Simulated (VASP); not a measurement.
# A VASP study of NbC (Niobocarbide) (PBEsol + D3(BJ)): structure first, properties next

Wanted: the relaxed cell of NbC (Niobocarbide) and its properties. The steps: relaxing cell and atoms (PBEsol + D3(BJ)), second relaxation, density, ELF and potential (PBEsol + D3(BJ)), band structure (PBEsol + D3(BJ)), density of states (PBEsol + D3(BJ)), zone-centre phonons (PBEsol + D3(BJ)), volume scan with PBEsol + D3(BJ) and fit for PBEsol + D3(BJ). The start is a cell from a database of measured crystal structures.

Program: VASP 6.6.1. Level of theory: PBEsol with D3(BJ); plane waves and PAW (Nb_sv, C). Results are calculated unless marked as measured.

### Step 1. Set-up

Before any relaxation, the start is as follows. The structure is cubic, space group Fm-3m (No. 225). The conventional cell has a = 4.469 Å, b = 4.469 Å, c = 4.469 Å, α = 90.00°, β = 90.00°, γ = 90.00°. Nearest to Nb lie 6 C at 2.23 Å. C has 6 Nb at 2.23 Å nearest. Farther neighbours are not listed.

As a file:

```
Nb C
1.0
     0.00000    2.23455    2.23455
     2.23455    0.00000    2.23455
     2.23455    2.23455    0.00000
Nb C
1 1
Direct
  0.00000 0.00000 0.00000
  0.50000 0.50000 0.50000
```

### Step 2. Relaxing cell and atoms (PBEsol + D3(BJ))

The start need not lie at this functional's minimum. ISIF = 3 frees volume, shape and positions, and EDIFFG sets the threshold on forces and stress at which the search stops. PBEsol restores the gradient expansion of exchange and is tuned for the cells of solids. A dispersion term adds the long-range attraction that semilocal functionals lack. D3 with Becke-Johnson damping keeps a finite attraction at short range.

File INCAR:

```
SYSTEM = NbC
PREC = Accurate
ENCUT = 520
EDIFF = 1E-06
NELM = 100
ISMEAR = 0
SIGMA = 0.05
LREAL = .FALSE.
ALGO = Normal
GGA = PS
IVDW = 12
NBANDS = 14
LASPH = .TRUE.
LORBIT = 11
LWAVE = .FALSE.
LCHARG = .FALSE.
KPAR = 2
IBRION = 2
NSW = 60
ISIF = 3
EDIFFG = -0.01
```

File POSCAR:

```
NbC
1.0
    0.0000000000      2.2345500000      2.2345500000
    2.2345500000      0.0000000000      2.2345500000
    2.2345500000      2.2345500000      0.0000000000
Nb C
1 1
Direct
    0.0000000000      0.0000000000      0.0000000000
    0.5000000000      0.5000000000      0.5000000000
```

File KPOINTS:

```
Automatic mesh
0
Gamma
9 9 9
0 0 0
```

Potentials, in the order of the species: Nb_sv and C (PBE family, release 64).

Run with:

```console
$ mpirun -np 2 vasp_std
```

Output:

```text
[banner, memory and clock lines left out]
running    2 mpi-ranks, on    1 nodes
 distrk:  each k-point on    1 cores,    2 groups
 distr:  one band on    1 cores,    1 groups

 POSCAR found type information on POSCAR NbC
 POSCAR found :  2 types and       2 ions
|                                                                             |
|               ----> ADVICE to this user running VASP <----                  |
|                                                                             |
|     You enforced a specific xc type in the INCAR file but a different       |
|     [... a line on the potential file left out ...]
|     I HOPE YOU KNOW WHAT YOU ARE DOING!                                     |
|                                                                             |

 LDA part: xc-table for (Slater+PW92), standard interpolation
 POSCAR, INCAR and KPOINTS ok, starting setup
 FFT: planning ... GRIDC
 FFT: planning ... GRID_SOFT
 FFT: planning ... GRID
 WAVECAR not read
 entering main loop
       N       E                     dE             d eps       ncg     rms          rms(c)
DAV:   1     0.141415711612E+03    0.14142E+03   -0.90074E+03   980   0.122E+03
DAV:   2    -0.182568248589E+02   -0.15967E+03   -0.15099E+03  1172   0.430E+02
DAV:   3    -0.250804145176E+02   -0.68236E+01   -0.66453E+01  1416   0.757E+01
DAV:   4    -0.254479989178E+02   -0.36758E+00   -0.36713E+00  1360   0.174E+01
DAV:   5    -0.254569128660E+02   -0.89139E-02   -0.89127E-02  1442   0.225E+00    0.129E+01
DAV:   6    -0.219735618089E+02    0.34834E+01   -0.91295E+00  1480   0.320E+01    0.364E+00
DAV:   7    -0.218558354538E+02    0.11773E+00   -0.53959E-01  1250   0.800E+00    0.244E+00
DAV:   8    -0.218494167782E+02    0.64187E-02   -0.17334E-01  1386   0.395E+00    0.124E+00
DAV:   9    -0.218408032015E+02    0.86136E-02   -0.39872E-02  1232   0.174E+00    0.418E-01
DAV:  10    -0.218408214744E+02   -0.18273E-04   -0.24296E-03  1288   0.507E-01    0.432E-02
DAV:  11    -0.218408079451E+02    0.13529E-04   -0.12022E-04  1470   0.121E-01    0.171E-02
DAV:  12    -0.218408067671E+02    0.11780E-05   -0.38820E-06  1188   0.243E-02    0.432E-03
DAV:  13    -0.218408066657E+02    0.10141E-06   -0.28911E-07   724   0.658E-03
   1 F= -.22763808E+02 E0= -.22761897E+02  d E =-.227638E+02
 curvature:   0.00 expect dE= 0.000E+00 dE for cont linesearch  0.000E+00
 trial: gam= 0.00000 g(F)=  0.586E-64 g(S)=  0.175E+00 ort = 0.000E+00 (trialstep = 0.100E+01)
 search vector abs. value=  0.175E+00
 bond charge predicted
       N       E                     dE             d eps       ncg     rms          rms(c)
DAV:   1    -0.232465113608E+02   -0.14057E+01   -0.52526E+01  1108   0.103E+02    0.119E+01
DAV:   2    -0.218208703084E+02    0.14256E+01   -0.37029E+00  1226   0.279E+01    0.392E+00
DAV:   3    -0.215517576550E+02    0.26911E+00   -0.10951E+00  1546   0.887E+00    0.125E+00
DAV:   4    -0.215742971072E+02   -0.22539E-01   -0.11141E-01  1766   0.293E+00    0.125E+00
DAV:   5    -0.216027649214E+02   -0.28468E-01   -0.30390E-02  1744   0.125E+00    0.303E-01
DAV:   6    -0.216065968583E+02   -0.38319E-02   -0.13975E-02  1810   0.973E-01    0.892E-02
DAV:   7    -0.216064698397E+02    0.12702E-03   -0.38289E-04  1374   0.174E-01    0.915E-03
DAV:   8    -0.216064750238E+02   -0.51841E-05   -0.42370E-05  1592   0.460E-02    0.814E-03
DAV:   9    -0.216064743914E+02    0.63241E-06   -0.43021E-06  1146   0.267E-02
   2 F= -.22643502E+02 E0= -.22642093E+02  d E =0.120306E+00
[...]
3 F= -.22791877E+02 E0= -.22790076E+02  d E =-.280684E-01
 curvature:  -0.14 expect dE=-0.180E-04 dE for cont linesearch -0.180E-04
 ZBRENT: interpolating
 opt :   0.3148  next Energy=   -22.791894 (dE=-0.281E-01)
 bond charge predicted
       N       E                     dE             d eps       ncg     rms          rms(c)
DAV:   1    -0.218348606382E+02    0.70354E-03   -0.29189E-03  1130   0.768E-01    0.819E-02
DAV:   2    -0.218347823715E+02    0.78267E-04   -0.26307E-04  1284   0.230E-01    0.303E-02
DAV:   3    -0.218347656214E+02    0.16750E-04   -0.42049E-05  1492   0.531E-02    0.840E-03
DAV:   4    -0.218347656947E+02   -0.73328E-07   -0.14609E-05  1768   0.356E-02    0.916E-03
DAV:   5    -0.218347670372E+02   -0.13425E-05   -0.43278E-07   698   0.678E-03    0.485E-03
DAV:   6    -0.218347686381E+02   -0.16009E-05   -0.22511E-06  1220   0.114E-02    0.102E-03
DAV:   7    -0.218347686973E+02   -0.59188E-07   -0.23315E-07   562   0.488E-03
   4 F= -.22791899E+02 E0= -.22790100E+02  d E =-.280906E-01
 curvature:  -0.14 expect dE=-0.374E-06 dE for cont linesearch -0.374E-06
 trial: gam=-0.00393 g(F)=  0.521E-58 g(S)=  0.272E-05 ort = 0.689E-03 (trialstep = 0.863E+00)
 search vector abs. value=  0.142E-09
 reached required accuracy - stopping structural energy minimisation
```

Wall time 9 s (2 MPI ranks of Intel Xeon 6975P-C (Granite Rapids), shared host); peak memory 0.29 GiB.

Lines that name or quote the potential files are left out of all logs, and their timing lines are given in words.

From OUTCAR (step 2):

```text
ion  position               nearest neighbor table
   1  0.000  0.000  0.000-   2 2.23   2 2.23   2 2.23   2 2.23   2 2.23   2 2.23
   2  0.500  0.500  0.500-   1 2.23   1 2.23   1 2.23   1 2.23   1 2.23   1 2.23

  LATTYP: Found a face centered cubic cell.
 ALAT       =     4.4691000000

 Subroutine GETGRP returns: Found 48 space group operations
 (whereof 48 operations were pure point group operations)

The static configuration has the point symmetry O_h .

 Found     35 irreducible k-points:

   k-points           NKPTS =     35   k-points in BZ     NKDIM =     35   number of bands    NBANDS=     14

   dimension x,y,z NGX =    24 NGY =   24 NGZ =   24
   dimension x,y,z NGXF=    48 NGYF=   48 NGZF=   48

   ENCUT  =  520.0 eV  38.22 Ry    6.18 a.u.   5.88  5.88  5.88*2*pi/ulx,y,z

   NELECT =      17.0000    total number of electrons

 k-points in reciprocal lattice and weights: Automatic mesh
   0.00000000  0.00000000  0.00000000       0.001
   0.11111111  0.00000000  0.00000000       0.011
   0.22222222  0.00000000  0.00000000       0.011
   0.33333333  0.00000000  0.00000000       0.011
   0.44444444  0.00000000  0.00000000       0.011
   0.11111111  0.11111111  0.00000000       0.008
   0.22222222  0.11111111  0.00000000       0.033
   0.33333333  0.11111111  0.00000000       0.033
   0.44444444  0.11111111  0.00000000       0.033
[...]
-0.33333333  0.44444444  0.11111111       0.033
  -0.33333333  0.44444444  0.22222222       0.033

 Edisp (eV)   -0.95631

 average (electrostatic) potential at core
       1 -76.0286       2 -42.0407

 E-fermi :  12.9649

 k-point     1 :       0.0000    0.0000    0.0000
  band No.  band energies     occupation
    ...
      7      11.6088      2.00000
      8      11.6088      2.00000
      9      12.7466      2.00000
     10      12.7466      2.00000
     11      12.7466      2.00000
     12      13.3846      0.00000
     13      13.3846      0.00000
     14      21.0320      0.00000

 k-point     2 :       0.1111    0.0000    0.0000
  band No.  band energies     occupation
    ...
      6      10.4392      2.00000
      7      10.8279      2.00000
      8      10.8279      2.00000
      9      12.1718      2.00000
     10      12.1718      2.00000
     11      13.3408      0.00000
     12      15.3896      0.00000
     13      15.3896      0.00000
     14      21.5649      0.00000

 k-point     3 :       0.2222    0.0000    0.0000
  band No.  band energies     occupation
    ...
      6       8.6326      2.00000
      7       9.3358      2.00000
      8       9.3358      2.00000
      9      12.9638      1.02493
     10      12.9638      1.02493
     11      14.0018      0.00000
     12      17.9151      0.00000
     13      17.9151      0.00000
     14      22.4008      0.00000

 Edisp (eV)   -0.95713

  Total      -0.00613    -0.00613    -0.00613    -0.00000    -0.00000     0.00000
  in kB      -0.45589    -0.45589    -0.45589    -0.00000    -0.00000     0.00000
  external pressure =       -0.46 kB  Pullay stress =        0.00 kB

  energy-cutoff  :      520.00
  volume of cell :       21.53
      direct lattice vectors                 reciprocal lattice vectors
     0.000000000  2.208176147  2.208176147    -0.226431211  0.226431211  0.226431211
     2.208176147 -0.000000000  2.208176147     0.226431211 -0.226431211  0.226431211
     2.208176147  2.208176147  0.000000000     0.226431211  0.226431211 -0.226431211

 POSITION                                       TOTAL-FORCE (eV/Angst)
 -----------------------------------------------------------------------------------
      0.00000      2.20818      2.20818        -0.000000      0.000000     -0.000000
      2.20818      2.20818      2.20818         0.000000     -0.000000      0.000000
 -----------------------------------------------------------------------------------
    total drift:                               -0.000000     -0.000000     -0.000000

  FREE ENERGIE OF THE ION-ELECTRON SYSTEM (eV)
  ---------------------------------------------------
  free  energy   TOTEN  =       -22.7918989754 eV

  energy  without entropy=      -22.7883013388  energy(sigma->0) =      -22.79010016

 reached required accuracy - stopping structural energy minimisation

 total charge
# of ion       s       p       d       tot
------------------------------------------
    1        2.173   6.095   2.450  10.719
    2        0.880   1.546   0.000   2.426
--------------------------------------------------
tot          3.053   7.641   2.450  13.145

[... 3 further parts left out ...]
```

CONTCAR:

```
NbC
   1.00000000000000
     0.0000000000000000    2.2081761472934591    2.2081761472934591
     2.2081761472934591   -0.0000000000000000    2.2081761472934591
     2.2081761472934591    2.2081761472934591    0.0000000000000000
  Nb              C
     1     1
Direct
     1.0000000000000000    0.0000000000000000    0.0000000000000000
     0.5000000000000000    0.5000000000000000    0.5000000000000000
```

This run has no spin polarisation. Its electron count is odd, so without a moment it is a metal by construction. The k-mesh is coarse for a metal. The PAW data sets were made with PBE, which is usual practice but a small mismatch for other functionals. Dispersion corrections of this kind ignore metallic screening and tend to overbind metals. The run keeps the 48 symmetry operations of its start, so it cannot find a distortion of lower symmetry.

The steps of the relaxation:

```csv
step,energy less that of the first step (eV),largest force (eV/Å),pressure (GPa),volume (Å³)
1,0.0000,0.0000,-11.16,22.32
2,0.1203,0.0000,31.16,19.90
3,-0.0281,0.0000,-0.31,21.55
4,-0.0281,0.0000,-0.05,21.53
```

```csv
"conventional cell, symmetrised",before,after,change
a (Å),4.469,4.416,-1.2 %
b (Å),4.469,4.416,-1.2 %
c (Å),4.469,4.416,-1.2 %
volume (Å³/atom),11.16,10.77,-3.5 %
```

Final coordinates:

```cif
data_structure
_symmetry_space_group_name_H-M 'P 1'
_symmetry_Int_Tables_number 1
_cell_length_a 3.1228
_cell_length_b 3.1228
_cell_length_c 3.1228
_cell_angle_alpha 60.000
_cell_angle_beta 60.000
_cell_angle_gamma 60.000
_cell_volume 21.53
loop_
_atom_site_label
_atom_site_type_symbol
_atom_site_fract_x
_atom_site_fract_y
_atom_site_fract_z
_atom_site_occupancy
Nb1 Nb 0.00000 0.00000 0.00000 1
C2 C 0.50000 0.50000 0.50000 1
```

This step gave:

| Quantity | Value |
| --- | --- |
| electrons | 17 |
| bands | 14 |
| irreducible k-points | 35 |
| symmetry operations | 48 |
| free energy (TOTEN) | -22.79 eV |
| energy at zero smearing | -22.79 eV |
| Fermi energy | 12.96 eV |
| pressure | -0.04559 GPa |
| metallic | yes |
| SCF cycles over all ionic steps | 38 |

It ends with forces that vanish by symmetry and a pressure of -0.05 GPa. The volume lies -3.5 % from that of the database's start, which holds the thermal and zero-point expansion of its experiment.

### Step 3. Second relaxation

A relaxation keeps the plane waves of the cell it began with, so it is repeated from the new cell, on a basis made for it.

INCAR is that of step 2.

File POSCAR:

```
NbC
1.0
    0.0000000000      2.2081761473      2.2081761473
    2.2081761473      0.0000000000      2.2081761473
    2.2081761473      2.2081761473      0.0000000000
Nb C
1 1
Direct
    0.0000000000      0.0000000000      0.0000000000
    0.5000000000      0.5000000000      0.5000000000
```

KPOINTS is that of step 2.

Run with:

```console
$ mpirun -np 2 vasp_std
```

Output:

```text
[banner, memory and clock lines left out]
running    2 mpi-ranks, on    1 nodes
 distrk:  each k-point on    1 cores,    2 groups
 distr:  one band on    1 cores,    1 groups

 POSCAR found type information on POSCAR NbC
 POSCAR found :  2 types and       2 ions
 [... a notice as in an earlier step ...]

 LDA part: xc-table for (Slater+PW92), standard interpolation
 POSCAR, INCAR and KPOINTS ok, starting setup
 FFT: planning ... GRIDC
 FFT: planning ... GRID_SOFT
 FFT: planning ... GRID
 WAVECAR not read
 entering main loop
       N       E                     dE             d eps       ncg     rms          rms(c)
DAV:   1     0.145344112816E+03    0.14534E+03   -0.91342E+03   980   0.122E+03
DAV:   2    -0.175179817103E+02   -0.16286E+03   -0.15593E+03  1094   0.429E+02
DAV:   3    -0.250223413507E+02   -0.75044E+01   -0.72786E+01  1432   0.791E+01
DAV:   4    -0.254108428847E+02   -0.38850E+00   -0.38817E+00  1352   0.177E+01
DAV:   5    -0.254280885223E+02   -0.17246E-01   -0.17241E-01  1528   0.281E+00    0.135E+01
DAV:   6    -0.219355333718E+02    0.34926E+01   -0.88230E+00  1488   0.321E+01    0.371E+00
DAV:   7    -0.218460440497E+02    0.89489E-01   -0.49791E-01  1214   0.767E+00    0.259E+00
DAV:   8    -0.218421188451E+02    0.39252E-02   -0.15711E-01  1398   0.370E+00    0.126E+00
DAV:   9    -0.218339920829E+02    0.81268E-02   -0.35059E-02  1166   0.155E+00    0.379E-01
DAV:  10    -0.218341528492E+02   -0.16077E-03   -0.24282E-03  1352   0.535E-01    0.449E-02
DAV:  11    -0.218341362268E+02    0.16622E-04   -0.11680E-04  1432   0.128E-01    0.162E-02
DAV:  12    -0.218341344351E+02    0.17917E-05   -0.49529E-06  1284   0.251E-02    0.270E-03
DAV:  13    -0.218341343871E+02    0.47967E-07   -0.23037E-07   754   0.549E-03
   1 F= -.22791265E+02 E0= -.22789466E+02  d E =-.227913E+02
 curvature:   0.00 expect dE= 0.000E+00 dE for cont linesearch  0.000E+00
 trial: gam= 0.00000 g(F)=  0.610E-61 g(S)=  0.453E-05 ort = 0.000E+00 (trialstep = 0.100E+01)
 search vector abs. value=  0.453E-05
 reached required accuracy - stopping structural energy minimisation
```

Elapsed: 3.2 s, on 2 MPI ranks; peak memory 0.28 GiB; 5.1 s of CPU time.

OUTCAR, selected parts (step 3):

```text
  LATTYP: Found a face centered cubic cell.
 ALAT       =     4.4163522946

The static configuration has the point symmetry O_h .

 Found     35 irreducible k-points:

   ENCUT  =  520.0 eV  38.22 Ry    6.18 a.u.   5.81  5.81  5.81*2*pi/ulx,y,z

   NELECT =      17.0000    total number of electrons

 E-fermi :  12.9651

 k-point     1 :       0.0000    0.0000    0.0000
  band No.  band energies     occupation
    ...
      7      11.6090      2.00000
      8      11.6090      2.00000
      9      12.7469      2.00000
     10      12.7469      2.00000
     11      12.7469      2.00000
     12      13.3850      0.00000
     13      13.3850      0.00000
     14      21.0323      0.00000

 k-point     2 :       0.1111    0.0000    0.0000
  band No.  band energies     occupation
    ...
      6      10.4394      2.00000
      7      10.8281      2.00000
      8      10.8281      2.00000
      9      12.1720      2.00000
     10      12.1720      2.00000
     11      13.3410      0.00000
     12      15.3899      0.00000
     13      15.3899      0.00000
     14      21.5653      0.00000

 Edisp (eV)   -0.95713

  Total      -0.00791    -0.00791    -0.00791     0.00000     0.00000    -0.00000
  in kB      -0.58836    -0.58836    -0.58836     0.00000     0.00000    -0.00000
  external pressure =       -0.59 kB  Pullay stress =        0.00 kB

  energy-cutoff  :      520.00
  volume of cell :       21.53
      direct lattice vectors                 reciprocal lattice vectors
     0.000000000  2.208176147  2.208176147    -0.226431211  0.226431211  0.226431211
     2.208176147  0.000000000  2.208176147     0.226431211 -0.226431211  0.226431211
     2.208176147  2.208176147  0.000000000     0.226431211  0.226431211 -0.226431211

 POSITION                                       TOTAL-FORCE (eV/Angst)
 -----------------------------------------------------------------------------------
      0.00000      0.00000      0.00000         0.000000      0.000000     -0.000000
      2.20818      2.20818      2.20818         0.000000      0.000000      0.000000
 -----------------------------------------------------------------------------------
    total drift:                                0.000000     -0.000000     -0.000000

  FREE ENERGIE OF THE ION-ELECTRON SYSTEM (eV)
  ---------------------------------------------------
  free  energy   TOTEN  =       -22.7912646652 eV

  energy  without entropy=      -22.7876669172  energy(sigma->0) =      -22.78946579

 total charge
# of ion       s       p       d       tot
------------------------------------------
    1        2.173   6.095   2.451  10.719
    2        0.881   1.546   0.000   2.427
--------------------------------------------------
tot          3.054   7.641   2.451  13.146

[... 5 parts as in an earlier step ...]

[... 6 further parts left out ...]
```

CONTCAR:

```
NbC
   1.00000000000000
     0.0000000000000000    2.2081761473000001    2.2081761473000001
     2.2081761473000001    0.0000000000000000    2.2081761473000001
     2.2081761473000001    2.2081761473000001    0.0000000000000000
  Nb              C
     1     1
Direct
     0.0000000000000000    0.0000000000000000    0.0000000000000000
     0.5000000000000000    0.5000000000000000    0.5000000000000000
```

Little changed from the start: no atom moved by 0.005 Å and no cell edge by 0.1 %.

Numbers from this step:

```
Fermi energy                    : 12.97 eV
pressure                        : -0.05884 GPa
SCF cycles over all ionic steps : 13
```

It ends with forces that vanish by symmetry and a pressure of -0.06 GPa. The volume moved by under 0.01 %: the run met its threshold at the first step.

(Part 1 of 4 ends here.)

[Lines on the potential files, build, host, timing and source positions are cut from VASP's logs without a mark.]

[Logs are printed without paths, hosts, clocks, repeated set-up lines and the standing remarks that a program may print on its own settings, such as how far it seeks lower states.]

[Hosts, paths, dates, database ids (printed as entryN), source tags and the programs' standing remarks are cut or masked in the printed files.]

[A measured line is paired with the nearest computed mode of its activity, which favours agreement.]

[In band tables of VASP the shares of atoms and orbitals are scaled to a sum of 1 inside the atoms' spheres.]
